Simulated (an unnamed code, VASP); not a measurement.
# Cross-check of TeW2 between VASP and the unnamed code

Wanted: the spread between two codes on one cell, functional and k mesh. The cell is invented: other elements were put on sites of a known structure type. It may not be a known or stable phase. The cell is taken from a series of VASP runs on this material, whose earlier steps may have relaxed, scaled or displaced it; both programs get it as it stands.

Method: plane waves, with VASP 6.6.1 beside it; single point at PBE, single point at PBEsol and single point at PBEsol, spin-orbit coupling, in the unnamed code.

**1. Set-up**

It takes space group Fm-3m (No. 225, cubic). The conventional cell has a = 6.235 Å, b = 6.235 Å, c = 6.235 Å, α = 90.00°, β = 90.00°, γ = 90.00°. Nearest to Te lie 8 W at 2.70 Å. W has 4 Te at 2.70 Å nearest. Farther neighbours and most contacts between anions are not listed.

Coordinates:

```xyz
3
Lattice="0.0000 3.1175 3.1175 3.1175 0.0000 3.1175 3.1175 3.1175 0.0000" Properties=species:S:1:pos:R:3 pbc="T T T"
Te    0.0000    0.0000    0.0000
W     1.5587    1.5587    1.5587
W     4.6762    4.6762    4.6762
```

**2. VASP: single point, PBE**

With cell and atoms fixed, the geometry can't cause a difference; cores, projectors, grids and the points listed under the comparison can.

Lines of VASP's logs that name or quote its potential files are left out.

The input, INCAR:

```
SYSTEM = TeW2
PREC = Accurate
ENCUT = 400
EDIFF = 1E-06
NELM = 100
ISMEAR = -1
SIGMA = 0.05
LREAL = .FALSE.
ALGO = Normal
GGA = PE
NBANDS = 15
LORBIT = 11
LWAVE = .FALSE.
LCHARG = .TRUE.
ISIF = 2
LELF = .TRUE.
LVHAR = .TRUE.
```

The input, POSCAR:

```
TeW2
1.0
    0.0000000000      3.1174720949      3.1174720949
    3.1174720949      0.0000000000      3.1174720949
    3.1174720949      3.1174720949      0.0000000000
Te W
1 2
Direct
    0.0000000000      0.0000000000      0.0000000000
    0.2500000000      0.2500000000      0.2500000000
    0.7500000000      0.7500000000      0.7500000000
```

The input, KPOINTS:

```
Automatic mesh
0
Gamma
6 6 6
0 0 0
```

PAW data sets: Te and W (PBE family, release 64).

The run is started by

```
$ mpirun -np 1 vasp_std
```

Numbers of over 12 decimals in the logs are rounded to 6 here.

Log:

```text
[banner, memory and clock lines left out]
running    1 mpi-ranks, on    1 nodes
 distrk:  each k-point on    1 cores,    1 groups
 distr:  one band on    1 cores,    1 groups

 POSCAR found type information on POSCAR TeW
 POSCAR found :  2 types and       3 ions
 LDA part: xc-table for (Slater+PW92), standard interpolation
 POSCAR, INCAR and KPOINTS ok, starting setup
 FFT: planning ... GRIDC
 FFT: planning ... GRID_SOFT
 FFT: planning ... GRID
 WAVECAR not read
 entering main loop
       N       E                     dE             d eps       ncg     rms          rms(c)
DAV:   1     0.438430948156E+02    0.43843E+02   -0.61728E+03   480   0.814E+02
DAV:   2    -0.220484713932E+02   -0.65892E+02   -0.61151E+02   650   0.196E+02
DAV:   3    -0.251701132557E+02   -0.31216E+01   -0.30130E+01   678   0.388E+01
DAV:   4    -0.252179818230E+02   -0.47869E-01   -0.47790E-01   579   0.518E+00
DAV:   5    -0.252190661354E+02   -0.10843E-02   -0.10842E-02   686   0.692E-01    0.230E+01
DAV:   6    -0.245406152368E+02    0.67845E+00   -0.14570E+00   632   0.669E+00    0.105E+01
DAV:   7    -0.244195129187E+02    0.12110E+00   -0.24661E-01   659   0.301E+00    0.282E+00
DAV:   8    -0.244082911086E+02    0.11222E-01   -0.16115E-02   557   0.669E-01    0.558E-01
DAV:   9    -0.244078079068E+02    0.48320E-03   -0.21693E-03   564   0.266E-01    0.284E-01
DAV:  10    -0.244077949399E+02    0.12967E-04   -0.20392E-04   624   0.767E-02    0.540E-02
DAV:  11    -0.244077943406E+02    0.59927E-06   -0.11359E-05   578   0.225E-02    0.152E-02
DAV:  12    -0.244077909958E+02    0.33448E-05   -0.65314E-07   367   0.498E-03    0.321E-03
DAV:  13    -0.244077908667E+02    0.12912E-06   -0.88248E-08   282   0.271E-03
   1 F= -.24407791E+02 E0= -.24389178E+02  d E =-.372254E-01
```

Hardware: 1 MPI rank of Intel Xeon 6975P-C (Granite Rapids), shared host.

OUTCAR, selected parts (step 2):

```text
ion  position               nearest neighbor table
   1  0.000  0.000  0.000-   3 2.70   3 2.70   3 2.70   2 2.70   3 2.70   2 2.70   2 2.70   2 2.70

  LATTYP: Found a face centered cubic cell.
 ALAT       =     6.2349441898

 Subroutine GETGRP returns: Found 48 space group operations
 (whereof 48 operations were pure point group operations)

The static configuration has the point symmetry O_h .

 Found     16 irreducible k-points:

   k-points           NKPTS =     16   k-points in BZ     NKDIM =     16   number of bands    NBANDS=     15

   dimension x,y,z NGX =    30 NGY =   30 NGZ =   30
   dimension x,y,z NGXF=    60 NGYF=   60 NGZF=   60

   ENCUT  =  400.0 eV  29.40 Ry    5.42 a.u.   7.19  7.19  7.19*2*pi/ulx,y,z

   NELECT =      18.0000    total number of electrons

 k-points in reciprocal lattice and weights: Automatic mesh
   0.00000000  0.00000000  0.00000000       0.005
   0.16666667  0.00000000  0.00000000       0.037
   0.33333333  0.00000000  0.00000000       0.037
   0.50000000  0.00000000  0.00000000       0.019
   0.16666667  0.16666667  0.00000000       0.028
   0.33333333  0.16666667  0.00000000       0.111
   0.50000000  0.16666667  0.00000000       0.111
  -0.33333333  0.16666667  0.00000000       0.111
  -0.16666667  0.16666667  0.00000000       0.056
[...]
-0.33333333  0.33333333  0.16666667       0.111
  -0.33333333  0.50000000  0.16666667       0.056

 average (electrostatic) potential at core
       1 -87.7308       2 -37.5777       3 -37.5777

 E-fermi :   8.0415

 k-point     1 :       0.0000    0.0000    0.0000
  band No.  band energies     occupation
    ...
      3       1.8909      2.00000
      4       1.8909      2.00000
      5       4.7458      2.00000
      6       4.7458      2.00000
      7       7.3406      2.00000
      8       9.5093      0.00000
      9       9.5093      0.00000
     10       9.5093      0.00000
     11      11.6019      0.00000
     12      11.6019      0.00000
    ...

 k-point     2 :       0.1667    0.0000    0.0000
  band No.  band energies     occupation
    ...
      2       1.5649      2.00000
      3       2.0417      2.00000
      4       2.0417      2.00000
      5       4.9666      2.00000
      6       4.9666      2.00000
      7       8.2764      0.01804
      8       8.5196      0.00014
      9       8.9579      0.00000
     10       8.9579      0.00000
     11      10.0726      0.00000
    ...

 k-point     3 :       0.3333    0.0000    0.0000
  band No.  band energies     occupation
    ...
      6       5.6251      2.00000
      7       7.1739      2.00000
      8       7.8880      1.91123
      9       7.9413      1.76254
     10       7.9413      1.76254
     11       8.4927      0.00024
     12       8.4927      0.00024
     13      10.3597      0.00000
     14      12.7327      0.00000
     15      12.7327      0.00000

  Total        0.0511235      0.0511235      0.0511235     -0.0000000      0.0000000      0.0000000
  in kB        1.3517404      1.3517404      1.3517404     -0.0000000      0.0000000      0.0000000
  external PRESSURE =       1.3517404 kB  Pullay stress =       0.0000000 kB

  energy-cutoff  :      400.00
  volume of cell :       60.60
      direct lattice vectors                 reciprocal lattice vectors
     0.000000000  3.117472095  3.117472095    -0.160386359  0.160386359  0.160386359
     3.117472095  0.000000000  3.117472095     0.160386359 -0.160386359  0.160386359
     3.117472095  3.117472095  0.000000000     0.160386359  0.160386359 -0.160386359

 POSITION                                       TOTAL-FORCE (eV/Angst)
 -----------------------------------------------------------------------------------
      0.00000      0.00000      0.00000        -0.000000      0.000000     -0.000000
      1.55874      1.55874      1.55874         0.000000      0.000000      0.000000
      4.67621      4.67621      4.67621        -0.000000     -0.000000     -0.000000
 -----------------------------------------------------------------------------------
    total drift:                               -0.000000      0.000000      0.000000

  FREE ENERGIE OF THE ION-ELECTRON SYSTEM (eV)
  ---------------------------------------------------
  free  energy   TOTEN  =       -24.4077908667 eV

  energy  without entropy=      -24.3705654354  energy(sigma->0) =      -24.38917815

 total charge
# of ion       s       p       d       tot
------------------------------------------
    1        1.279   2.028   0.281   3.588
    2        0.538   0.441   4.222   5.201
    3        0.538   0.441   4.222   5.201
--------------------------------------------------
tot          2.356   2.909   8.725  13.990

[... 3 further parts left out ...]
```

This run has no spin polarisation, so a moment on W, if there is one, isn't seen.

**3. The unnamed code: single point, PBE**

The unnamed code runs on its default PAW (the set named soft_2) files.

The same cell, functional, mesh and smearing now go to the unnamed code, which takes its cutoff from its data sets.

The input, input.yaml:

```yaml
crystal:
  lattice:
    - [0.0, 3.1174720949, 3.1174720949]
    - [3.1174720949, 0.0, 3.1174720949]
    - [3.1174720949, 3.1174720949, 0.0]
  atoms:
    - { symbol: Te, position: [0.0, 0.0, 0.0] }
    - { symbol: W, position: [0.25, 0.25, 0.25] }
    - { symbol: W, position: [0.75, 0.75, 0.75] }
hamiltonian:
  xc: pbe
  pseudopotentials: { kind: paw }
kpoints:
  mp_grid: { grid: [6, 6, 6] }
scf:
  occupations: { method: fermi_dirac, width: 0.05 }
  n_extra_bands: 4
output:
  forces: true
  stress: true
  eigenvalues: true
```

The run is started by

```
$ dft run input.yaml --threads 2 --pin off --max-ram 4608MiB --backend cpu --events-out ev --progress --plain --runs-dir out
```

Log:

```text
scf.n_extra_bands = 4 over 22 filled bands (N_el = 44.0): the run solves 26 bands
Engine: dft, aarch64-unknown-linux-gnu
Pseudopotentials: kind: paw
Pseudopotential: Te, paw, valence charge 16, recommended cutoff 420 eV (normal), Te.paw
Pseudopotential: W, paw, valence charge 14, recommended cutoff 420 eV (normal), W.paw
Functional definition: PBE
  parameter kappa = 0.804
  parameter beta = 0.066725
  exchange = pbe_x(kappa = kappa, mu = beta*pi^2/3)
  correlation = pbe_c(beta = beta)
Crystal: 3 atoms, lattice volume = 60.595 Å³
Basis set: ecut = 420 eV, 1243 PW (Γ), exchange–correlation on 60×60×60 points (8 copies of the dense FFT grid, shifted against one another)
Bands: 26, of which v1, the nominal top of the filled ones, is band 22 counted from 1 (21 counted from 0)
Symmetry: 48 space group operations
Space group: Fm-3m (ITA 225), of the structure as read, at distance tolerance 3.9e-5 Å
k-points: 16 of 216
Non-local potential: Te, projectors of the file, l = 0: 2, l = 1: 2, l = 2: 2, l = 3: 2
Non-local potential: W, projectors of the file, l = 0: 3, l = 1: 2, l = 2: 2, l = 3: 1
PAW form: soft (Blöchl's): semilocal exchange-correlation on the pseudo side does not see the compensation charge
PAW one-centre angular grid: Te, 590 points (default); XC on 64 Gauss nodes
PAW one-centre angular grid: W, 590 points (default); XC on 64 Gauss nodes
Initial density: superposition of atomic densities (neutral atoms: chi_scale 0, normalization atom), corrected by the library's trained network
Initial wavefunctions: pseudopotential atomic-orbital guess
Functional: x = pbe(κ = 0.804, μ = 0.219515), c = pbe(β = 0.066725)
SCF iter   1: F=—  HF=-27744.839510 eV  |F-HF|=—  |Δ(HF+E_count)|=         —  Δρ=5.90e-3  dr2=2.21e-2  ethr=1.77e-3  ⟨swp⟩=5.9  Hψ=1926  notcnv=0
preconditioner: auto → Kerker (q_TF=auto, 2.587 Å⁻¹)  [metal: Δε(μ)=0.088 eV  Ē_g=5.660 eV  σ=0.050 eV  W_gap=0.40  n_scr=14 (ndim 8)  ℏωp=20.2 eV  f_vac=0.003  D(μ)=4.50/eV (n_scr^D=58)]
SCF iter   2: F=—  HF=-27744.836177 eV  |F-HF|=—  |Δ(HF+E_count)|=   3.33e-3  Δρ=3.31e-3  dr2=6.16e-3  ethr=5.02e-5  ⟨swp⟩=1.8  Hψ=568  notcnv=0
SCF iter   3: F=—  HF=-27744.835263 eV  |F-HF|=—  |Δ(HF+E_count)|=   9.14e-4  Δρ=4.78e-4  dr2=1.08e-4  ethr=1.40e-5  ⟨swp⟩=2.0  Hψ=549  notcnv=0
SCF iter   4: F=—  HF=-27744.835278 eV  |F-HF|=—  |Δ(HF+E_count)|=   1.46e-5  Δρ=1.08e-4  dr2=6.66e-6  ethr=2.45e-7  ⟨swp⟩=3.0  Hψ=837  notcnv=0
SCF iter   5: F=—  HF=-27744.835270 eV  |F-HF|=—  |Δ(HF+E_count)|=   7.77e-6  Δρ=3.55e-5  dr2=1.23e-6  ethr=1.51e-8  ⟨swp⟩=2.2  Hψ=524  notcnv=0
SCF iter   6: F=—  HF=-27744.835271 eV  |F-HF|=—  |Δ(HF+E_count)|=   5.28e-7  Δρ=1.26e-5  dr2=1.73e-7  ethr=2.80e-9  ⟨swp⟩=2.0  Hψ=510  notcnv=0
SCF iter   7: F=-27744.835271 eV  HF=-27744.835271 eV  |F-HF|=1.68e-9  |Δ(HF+E_count)|=   3.28e-8  Δρ=2.13e-6  dr2=4.59e-9  ethr=2.27e-10  ⟨swp⟩=5.1  Hψ=1406  notcnv=0
SCF 1 converged in 7 iterations: F = -27744.835271 eV  dr2 = 4.59e-9
  greatest PAW one-centre occupation: 0.999 electrons in one spin orbital (limit 2), on the W atom at site 2 (counted from 0), in its partial waves of l = 0
SCF converged after 7 iterations
Free energy (F): -27744.835271 eV
Harris-Foulkes:  -27744.835271 eV  (|F-HF|=1.68e-9)
Internal energy: -27744.797958 eV  (E = F + TS)
E sigma→0 (E₀):  -27744.816614 eV
Entropy (-TS):   -0.037313 eV (-12.438 meV/atom)
Fermi energy:    17.395052 eV
--- Per-component energies (eV) ---
  E_band       = -449.891194
  E_kinetic    = 1084.951204
  E_local      = -2633.497789  (includes V_loc(G=0)·N_el)
  E_nonlocal   = -303.248857
  E_hartree    = 1308.909493
  E_xc         = -656.460703
  E_vxc        = -579.986790  (∫ρ·V_xc dr)
  E_paw        = -21791.677216  (= ΣΔE_a)
  E_vpaw       = -635.929724  (= ΣTr[D̂ρ^β])
  E_aug_tail   = -0.000313  (compensation charges beyond the density's cutoff)
  E_ewald      = -4753.773777
  E_smearing   = -0.037313  (= −TS)
  E_closure    = -0.000000  (closes the sum)
  Σ components = -27744.835271   (vs F -27744.835271, Δ=0.00e0)
--- Forces (eV/Å), atoms counted from 1 ---
  atom   1  Te    -0.00000000     0.00000000    -0.00000000
  atom   2  W     -0.00000000     0.00000000    -0.00000000
  atom   3  W      0.00000000     0.00000000    -0.00000000
  max |Σ_I F_I| component: 4.63e-18 eV/Å
--- Stress (GPa, compression-positive) ---
        1.051812      -0.000000      -0.000000
       -0.000000       1.051812       0.000000
       -0.000000      -0.000000       1.051812
  P = ⅓ Tr σ = 1.0518 GPa (10.518 kbar)
--- Band table (eV; the first three rows and the last of 16) ---
  k-point 0: bands = [... 18 lower, 14.0879, 16.6374, 18.8833, 18.8833, 18.8833, 20.9773, 20.9773, 21.4703]
  k-point 1: bands = [... 18 lower, 14.3098, 17.5770, 17.8770, 18.3228, 18.3228, 19.4299, 19.4299, 19.5645]
  k-point 2: bands = [... 18 lower, 14.9704, 16.5206, 17.2304, 17.2983, 17.2983, 17.8449, 17.8449, 19.6837]
  k-point 15: bands = [... 18 lower, 14.9226, 15.0681, 16.9118, 17.1430, 17.4133, 17.5660, 18.6060, 20.5911]
```

Wall time 1.1 s (2 threads of Arm Neoverse V2, shared host); peak memory 0.32 GiB; 1.7 s of CPU time.

The run ends at a pressure of 1.05 GPa.

**4. Differences**

Known differences besides the potentials themselves: the data sets hold 44 valence electrons in the unnamed code (default PAW (the set named soft_2) files) and 18 in VASP; the cutoff is 420 eV in the unnamed code and 400 eV in VASP; VASP leaves aspherical gradient terms in its spheres out (LASPH is not set), the unnamed code keeps them. Total energies have different zeros and are not compared.

The two programs side by side:

```tsv
quantity	unnamed code	VASP	difference
pressure (GPa)	1.05	0.14	+0.92
```

**5. Other set-ups**

Further runs change the set-up of one program: the unnamed code's method, potentials or start, or VASP's data sets, cutoff or form of LDA. The table gives the unnamed code less VASP for each quantity, since a change that brings one quantity closer may part another.

```tsv
run	pressure (GPa)
as above	0.92
The unnamed code's all-electron LAPW method	0.93
```

The further unnamed-code run took 13 s on 2 threads of Arm Neoverse V2, shared host.

**6. The unnamed code: single point, PBEsol**

A single point gives forces, pressure and levels at one fixed geometry, so differences don't come from the geometry; what else differs is listed under the comparison.

The input, input.yaml:

```yaml
crystal:
  lattice:
    - [0.0, 3.1174720949, 3.1174720949]
    - [3.1174720949, 0.0, 3.1174720949]
    - [3.1174720949, 3.1174720949, 0.0]
  atoms:
    - { symbol: Te, position: [0.0, 0.0, 0.0], spin: 0.26, spin_axis: [0.229, 0.107, 0.061] }
    - { symbol: W, position: [0.25, 0.25, 0.25] }
    - { symbol: W, position: [0.75, 0.75, 0.75] }
hamiltonian:
  xc: pbesol
  pseudopotentials: { kind: paw }
magnetization:
  noncollinear: true
  spin_orbit: false
kpoints:
  mp_grid: { grid: [7, 7, 7] }
scf:
  occupations: { method: tetrahedron }
output:
  forces: true
  stress: true
  write_density: true
  write_potential: true
  elf: true
  volumetric_format: npy
```

Log:

```text
Warning: output.forces, output.stress, relax.cell or npt_langevin: where a Kohn–Sham band that disperses or a degenerate level is filled in part under the method tetrahedron, the forces or the stress that this run publishes need not agree with its energy (scf.occupations.method in the input reference, under Limitations); prefer a smearing scheme for the forces or the stress
[...]
k-point 1: bands = [... 18 lower, -20.8157, -20.8157, -20.6264, -20.6264, -20.6119, -20.6119, -20.6119, -20.6119, ... 28 higher]
  k-point 2: bands = [... 18 lower, -20.8164, -20.8164, -20.6871, -20.6871, -20.6108, -20.6108, -20.6108, -20.6108, ... 28 higher]
  k-point 19: bands = [... 18 lower, -20.8056, -20.8056, -20.7547, -20.7547, -20.6962, -20.6962, -20.5983, -20.5983, ... 28 higher]
[key lines of the parts left out:]
SCF converged after 2 iterations
Magnetization: |M| = 0.0000 μB,  M = (-0.0000, -0.0000, -0.0000) μB
Free energy (F): -27409.925690 eV
Fermi energy:    17.225011 eV
P = ⅓ Tr σ = -4.1307 GPa (-41.307 kbar)
```

Wall time 12 s (2 threads); peak memory 0.45 GiB; 22 s of CPU time.

The run ends at a pressure of -4.13 GPa.

(Continued in part 2 of 2.)

[Lines on the potential files, build, host, timing and source positions are cut from VASP's logs without a mark.]

[Logs are printed without paths, hosts, clocks, repeated set-up lines and the standing remarks that a program may print on its own settings, such as how far it seeks lower states.]

[Hosts, paths, dates, database ids (printed as entryN), source tags and the programs' standing remarks are cut or masked in the printed files.]
